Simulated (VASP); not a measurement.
# KNaCl2 (R-3m) in VASP: further runs, part 2 of 2

VASP 6.6.1. Earlier steps stand in the parts before.

## 3. Single point, PBEsol (strain +0.000 along x and y, +0.030 along z)

INCAR reads:

```
PREC = Accurate ; ENCUT = 520
EDIFF = 1E-7 ; ISMEAR = 0
SIGMA = 0.05 ; LREAL = False
LASPH = True ; NELM = 80
ALGO = Normal ; ISIF = 2
LWAVE = False ; LCHARG = False
GGA = PS ; NBANDS = 23
```

KPOINTS reads:

```
Automatic mesh
0
Gamma
  6 6 6
```

POSCAR reads:

```
KNaCl2
1.0
    2.0863204489      1.2045376728      7.1579735782
   -2.0863204489      1.2045376728      7.1579735782
    0.0000000000     -2.4090753456      7.1579735782
K Na Cl
1 1 2
Direct
    0.5000000000      0.5000000000      0.5000000000
    0.0000000000      0.0000000000      0.0000000000
    0.7404658000      0.7404658000      0.7404658000
    0.2595342000      0.2595342000      0.2595342000
```

Potentials or basis: VASP PAW PBE potentials, release 64 (K_sv, Na_pv, Cl).

Started as:

```bash
cat potpaw_PBE.64/K_sv/POTCAR potpaw_PBE.64/Na_pv/POTCAR potpaw_PBE.64/Cl/POTCAR > POTCAR
mpirun -np 1 vasp_std > vasp.out
```

OUTCAR:

```text
PREC = Accurate
   ENCUT = 520
   EDIFF = 1E-7
   ISMEAR = 0
   LREAL = False
   LASPH = True
   NELM = 80
   ISIF = 2
   GGA = PS

 ion  position               nearest neighbor table
   1  0.500  0.500  0.500-   4 3.13   4 3.13   3 3.13   3 3.13   4 3.13   3 3.13
   2  0.000  0.000  0.000-
   3  0.740  0.740  0.740-   1 3.13   1 3.13   1 3.13
   4  0.260  0.260  0.260-   1 3.13   1 3.13   1 3.13

  LATTYP: Found a trigonal (rhomboedric) cell.
 ALAT       =     7.5524982467
 COS(alpha) =     0.8473802426

  Lattice vectors:

 A1 = (   2.0863204489,   1.2045376728,   7.1579735782)
 A2 = (  -2.0863204489,   1.2045376728,   7.1579735782)
 A3 = (   0.0000000000,  -2.4090753456,   7.1579735782)

Analysis of symmetry for initial positions (statically):
=====================================================================
 Subroutine PRICEL returns:
 Original cell was already a primitive cell.

 Routine SETGRP: Setting up the symmetry group for a
 trigonal (rhombohedral) supercell.

 Subroutine GETGRP returns: Found 12 space group operations
 (whereof 12 operations were pure point group operations)
 out of a pool of 12 trial point group operations.

The static configuration has the point symmetry D_3d.

Analysis of symmetry for dynamics (positions and initial velocities):
=====================================================================
 Subroutine PRICEL returns:
 Original cell was already a primitive cell.

 Routine SETGRP: Setting up the symmetry group for a
 trigonal (rhombohedral) supercell.

 Subroutine GETGRP returns: Found 12 space group operations
 (whereof 12 operations were pure point group operations)
 out of a pool of 12 trial point group operations.

The dynamic configuration has the point symmetry D_3d.

 Subroutine INISYM returns: Found 12 space group operations
 (whereof 12 operations are pure point group operations),
 and found     1 'primitive' translations

----------------------------------------------------------------------------------------

                                     Primitive cell

  volume of cell :     107.9301

  direct lattice vectors                    reciprocal lattice vectors
     2.086320449  1.204537673  7.157973578     0.239656377  0.138365674  0.046568115
    -2.086320449  1.204537673  7.157973578    -0.239656377  0.138365674  0.046568115
     0.000000000 -2.409075346  7.157973578     0.000000000 -0.276731348  0.046568115

  length of vectors
     7.552498247  7.552498247  7.552498247     0.280622216  0.280622216  0.280622216

  position of ions in fractional coordinates (direct lattice)
     0.500000000  0.500000000  0.500000000
     0.000000000  0.000000000  0.000000000
     0.740465800  0.740465800  0.740465800
     0.259534200  0.259534200  0.259534200

  ion indices of the primitive-cell ions
   primitive index   ion index
                 1           1
                 2           2
                 3           3
                 4           4

----------------------------------------------------------------------------------------

 KPOINTS: Automatic mesh

Automatic generation of k-mesh.
 Grid dimensions read from file:
 generate k-points for:    6    6    6

 Generating k-lattice:

  Cartesian coordinates                     Fractional coordinates (reciprocal lattice)
     0.039942729  0.023060946  0.007761352     0.166666667 -0.000000000 -0.000000000
    -0.039942729  0.023060946  0.007761352    -0.000000000  0.166666667 -0.000000000
     0.000000000 -0.046121891  0.007761352    -0.000000000 -0.000000000  0.166666667

  Length of vectors
     0.046770369  0.046770369  0.046770369

  Shift w.r.t. Gamma in fractional coordinates (k-lattice)
     0.000000000  0.000000000  0.000000000

 Subroutine IBZKPT returns following result:
 ===========================================

 Found     32 irreducible k-points:

 Following reciprocal coordinates:
            Coordinates               Weight
  0.000000  0.000000  0.000000      1.000000
  0.166667  0.000000  0.000000      6.000000
  0.333333  0.000000  0.000000      6.000000
  0.500000  0.000000  0.000000      3.000000
  0.166667  0.166667  0.000000      6.000000
  0.333333  0.166667  0.000000     12.000000
[... 16 lines left out ...]
  0.500000  0.500000  0.166667      6.000000
 -0.333333  0.500000  0.166667     12.000000
 [... further k-points ...]
   k-points           NKPTS =     32   k-points in BZ     NKDIM =     32   number of bands    NBANDS=     23
   number of dos      NEDOS =    301   number of ions     NIONS =      4
   total plane-waves  NPLWV = 175616
   dimension x,y,z NGX =    56 NGY =   56 NGZ =   56
   dimension x,y,z NGXF=   112 NGYF=  112 NGZF=  112
   ions per type =               1   1   2
   NGX,Y,Z   is equivalent  to a cutoff of  12.33, 12.33, 12.33 a.u.
   NGXF,Y,Z  is equivalent  to a cutoff of  24.65, 24.65, 24.65 a.u.
 SYSTEM =  unknown system
   PREC   = accura    normal or accurate (medium, high low for compatibility)
   ISTART =      0    job   : 0-new  1-cont  2-samecut
   ICHARG =      2    charge: 1-file 2-atom 10-const
   ISPIN  =      1    spin polarized calculation?
   LNONCOLLINEAR =      F non collinear calculations
   LSORBIT =      F    spin-orbit coupling
   LASPH  =      T    aspherical Exc in radial PAW
   ENCUT  =  520.0 eV  38.22 Ry    6.18 a.u.  14.04 14.04 14.04*2*pi/ulx,y,z
   NELM   =     80;   NELMIN=  2; NELMDL= -5     # of ELM steps
   EDIFF  = 0.1E-06   stopping-criterion for ELM
   LREAL  =      F    real-space projection
   EDIFFG = 0.1E-05   stopping-criterion for IOM
   NSW    =      0    number of steps for IOM
   IBRION =     -1    ionic relax: 0-MD 1-quasi-New 2-CG
   NFREE  =      0    steps in history (QN), initial steepest desc. (CG)
   ISIF   =      2    stress and relaxation
   ISYM   =      2    0-nonsym 1-usesym 2-fastsym
   POTIM  = 0.5000    time-step for ionic-motion
   TEBEG  =    0.0;   TEEND  =   0.0 temperature during run
   PSTRESS=    0.0 pullay stress
   NELECT =      30.0000    total number of electrons
   NUPDOWN=      -1.0000    fix difference up-down
   EMIN   =  10.00;   EMAX   =-10.00  energy-range for DOS
   EFERMI =   0.00;   METHOD = LEGACY
   ISMEAR =     0;   SIGMA  =   0.05  broadening in eV -4-tet -1-fermi 0-gaus
   EFERMI_NEDOS =   21; number of points for ismear=-14 and -15
   IALGO  =     38    algorithm
   IMIX   =      4    mixing-type and parameters
     AMIX     =   0.40;   BMIX     =  1.00
     AMIX_MAG =   1.60;   BMIX_MAG =  1.00
  volume/ion in A,a.u.               =      26.98       182.09
  Fermi-wavevector in a.u.,A,eV,Ry     =   1.068401  2.018985 15.530791  1.141481
  Thomas-Fermi vector in A             =   2.204048
   LORBIT       =      0    0 simple, 1 ext, 2 COOP (PROOUT), +10 PAW based schemes
   GGA     = PS    functional components
   LHFCALC =     F    Hartree Fock is set to
   AEXX    =    0.0000 exact exchange contribution
   IVDW    =     0    specifies the selected vdW correction
   LEPSILON=     F    determine dielectric tensor
   LRPA    =     F    only Hartree local field effects (RPA)
 non-spin polarized calculation
 Gauss-broadening in eV      SIGMA  =   0.05
  energy-cutoff  :      520.00
  volume of cell :      107.93
 maximum number of plane-waves:      2930
   NGX = 29   NGY = 29   NGZ = 29

 number of electron      30.0000003 magnetization

 Free energy of the ion-electron system (eV)
  ---------------------------------------------------
  ext. energy  EPLUGINS =         0.00000000
  ---------------------------------------------------
  free energy    TOTEN  =       -13.94060601 eV

  energy without entropy =      -13.94060601  energy(sigma->0) =      -13.94060601

 E-fermi :  -1.1853     XC(G=0):  -7.9623

 val. band max:       -1.3987703159   @ k =   0.0000   0.0000   0.0000
 cond. band min:       3.4126195305   @ k =   0.0000   0.0000   0.0000
 fundamental gap:      4.8113898465
 Fermi energy:        -1.1852885740

 k-point     1 :       0.0000    0.0000    0.0000
  band No.  band energies     occupation
      1     -28.6499      2.00000
      2     -22.1258      2.00000
      3     -22.1050      2.00000
      4     -22.1050      2.00000
      5     -13.7573      2.00000
      6     -13.7551      2.00000
[... 613 lines left out ...]
     22       9.0340      0.00000
     23       9.3789      0.00000

 [... further k-points ...]

------------------------ aborting loop because EDIFF is reached ----------------------------------------

  FORCE on cell =-STRESS in cart. coord.  units (eV):
  Direction    XX          YY          ZZ          XY          YZ          ZX
  --------------------------------------------------------------------------------------
  -------------------------------------------------------------------------------------
  Total       -0.3533514     -0.3533514     -0.8971015      0.0000000      0.0000000      0.0000000
  in kB       -5.2453529     -5.2453529    -13.3170929      0.0000000      0.0000000      0.0000000
  external PRESSURE =      -7.9359329 kB  Pullay stress =       0.0000000 kB

 VOLUME and BASIS-vectors are now :
 -----------------------------------------------------------------------------
  energy-cutoff  :      520.00
  volume of cell :      107.93
      direct lattice vectors                 reciprocal lattice vectors
     2.086320449  1.204537673  7.157973578     0.239656377  0.138365674  0.046568115
    -2.086320449  1.204537673  7.157973578    -0.239656377  0.138365674  0.046568115
     0.000000000 -2.409075346  7.157973578     0.000000000 -0.276731348  0.046568115

 POSITION                                       TOTAL-FORCE (eV/Angst)
 -----------------------------------------------------------------------------------
      0.00000      0.00000     10.73696         0.000000      0.000000      0.000000
      0.00000      0.00000      0.00000         0.000000     -0.000000      0.000000
      0.00000      0.00000     15.90070         0.000000     -0.000000      0.072395
      0.00000      0.00000      5.57322         0.000000      0.000000     -0.072395
 -----------------------------------------------------------------------------------
    total drift:                                0.000000      0.000000      0.000000

  FREE ENERGIE OF THE ION-ELECTRON SYSTEM (eV)
  ---------------------------------------------------
  free  energy   TOTEN  =       -13.9406060051 eV

  energy  without entropy=      -13.9406060051  energy(sigma->0) =      -13.94060601
```

stdout:

```text
POSCAR found type information on POSCAR K NaCl
 POSCAR found :  3 types and       4 ions
 scaLAPACK will be used
 -----------------------------------------------------------------------------
|                                                                             |
|                                                                             |
|     You enforced a specific xc type in the INCAR file but a different       |
|     I HOPE YOU KNOW WHAT YOU ARE DOING!                                     |
|                                                                             |
 -----------------------------------------------------------------------------

 LDA part: xc-table for (Slater+PW92), standard interpolation
 POSCAR, INCAR and KPOINTS ok, starting setup
 FFT: planning ... GRIDC
 FFT: planning ... GRID_SOFT
 FFT: planning ... GRID
 WAVECAR not read
 entering main loop
```

It took 2.4 min on 1 thread of Intel Xeon Platinum 8488C (Sapphire Rapids), shared host; peak memory 0.42 GiB.

Results:

| Property | Result |
| --- | --- |
| Free energy | -13.9406 eV |
| Pressure | -0.8 GPa |
| Largest force | 0.072 eV/Å |
| Band gap on the k mesh | 4.81 eV, direct |

Forces in eV/Å, atoms in the order of the input:
```
K    0.000  0.000  0.000
Na   0.000  0.000  0.000
Cl   0.000  0.000  0.072
Cl   0.000  0.000 -0.072
```

Stress tensor (GPa, compression positive):
```
-0.52  0.00  0.00
 0.00 -0.52  0.00
 0.00  0.00 -1.33
```

Caveat: the cell differs from its parent crystal (strain +0.000 along x and y, +0.030 along z); the PAW data sets were made with another functional, which shifts forces and pressure a little. A k mesh can miss the band edges.

## 4. Single point, PBEsol (strain +0.030 along x and y, -0.030 along z)

INCAR reads:

```
SYSTEM = KNaCl2
PREC     = Accurate       ! precision mode
ENCUT    = 520            ! plane-wave cutoff, eV
EDIFF    = 1E-6           ! SCF threshold, eV
ISMEAR   = 0              ! smearing method
SIGMA    = 0.05           ! smearing width, eV
LREAL    = .FALSE.        ! projectors in reciprocal space
LASPH    = .TRUE.         ! aspherical terms in the spheres
NELM     = 80             ! most SCF steps
ALGO     = Normal         ! electronic algorithm
ISIF     = 2              ! what is computed and relaxed
LWAVE    = .FALSE.        ! write WAVECAR
LCHARG   = .FALSE.        ! write CHGCAR
GGA      = PS             ! functional
NBANDS   = 23             ! bands
```

KPOINTS reads:

```
Automatic mesh
0
G
  6 6 6
  0 0 0
```

POSCAR reads:

```
KNaCl2
1.0
    2.1489100624      1.2406738030      6.7410042436
   -2.1489100624      1.2406738030      6.7410042436
    0.0000000000     -2.4813476060      6.7410042436
K Na Cl
1 1 2
Direct
    0.5000000000      0.5000000000      0.5000000000
    0.0000000000      0.0000000000      0.0000000000
    0.7404658000      0.7404658000      0.7404658000
    0.2595342000      0.2595342000      0.2595342000
```

Started as:

```bash
cat potpaw_PBE.64/K_sv/POTCAR potpaw_PBE.64/Na_pv/POTCAR potpaw_PBE.64/Cl/POTCAR > POTCAR
mpirun -np 1 vasp_std > vasp.out
```

It took 2 min on 1 thread of Intel Xeon Platinum 8488C (Sapphire Rapids), shared host; peak memory 0.42 GiB.

Results (log left out):

- Free energy: -13.9390 eV
- Pressure: -0.7 GPa
- Largest force: 0.046 eV/Å
- Band gap on the k mesh: 4.76 eV, direct

Forces in eV/Å, atoms in the order of the input:
```
K    0.000  0.000  0.000
Na   0.000  0.000  0.000
Cl   0.000  0.000  0.046
Cl   0.000  0.000 -0.046
```

Stress tensor (GPa, compression positive):
```
-0.98  0.00  0.00
 0.00 -0.98  0.00
 0.00  0.00 -0.17
```

Levels at points of the mesh, in eV from the valence-band top:
| k point | band 11 | band 12 | band 13 | band 14 | band 15 | band 16 | band 17 | band 18 | band 19 | band 20 |
| --- | --- | --- | --- | --- | --- | --- | --- | --- | --- | --- |
| (0.00, 0.00, 0.00) | -0.49 | -0.49 | -0.14 | -0.14 | 0.00 | 4.76 | 7.03 | 8.13 | 8.71 | 8.71 |
| (0.50, 0.00, 0.00) | -1.27 | -0.71 | -0.68 | -0.40 | -0.32 | 6.96 | 7.66 | 8.14 | 9.22 | 9.44 |
| (0.50, 0.50, 0.00) | -1.23 | -0.60 | -0.39 | -0.39 | -0.33 | 6.62 | 7.17 | 7.69 | 9.27 | 10.27 |
| (0.50, 0.50, 0.50) | -0.66 | -0.34 | -0.34 | -0.30 | -0.30 | 6.12 | 6.17 | 7.53 | 8.92 | 8.92 |

Caveat: the cell differs from its parent crystal (strain +0.030 along x and y, -0.030 along z); the PAW data sets were made with another functional, which shifts forces and pressure a little.

## 5. The runs side by side

| cell | gap on the mesh (eV) | pressure (GPa) | largest force (eV/Å) |
| --- | --- | --- | --- |
| a = 7.269 Å, angles 33.9°, 4 atoms | 4.85 | -0.5 | 0.05 |
| a = 7.552 Å, angles 32.1°, 4 atoms | 4.81 | -0.8 | 0.07 |
| a = 7.183 Å, angles 34.8°, 4 atoms | 4.76 | -0.7 | 0.05 |

Alike in all rows: task single point; level PBEsol; potentials or basis VASP PAW PBE potentials, release 64 (K_sv, Na_pv, Cl); no spin polarisation; k mesh 6 × 6 × 6; cutoff (eV) 520; smearing gaussian 0.05 eV.

Caveats: the PAW data sets were made with another functional, which shifts forces and pressure a little.

Absolute energies hang on the potentials; compare differences alone.
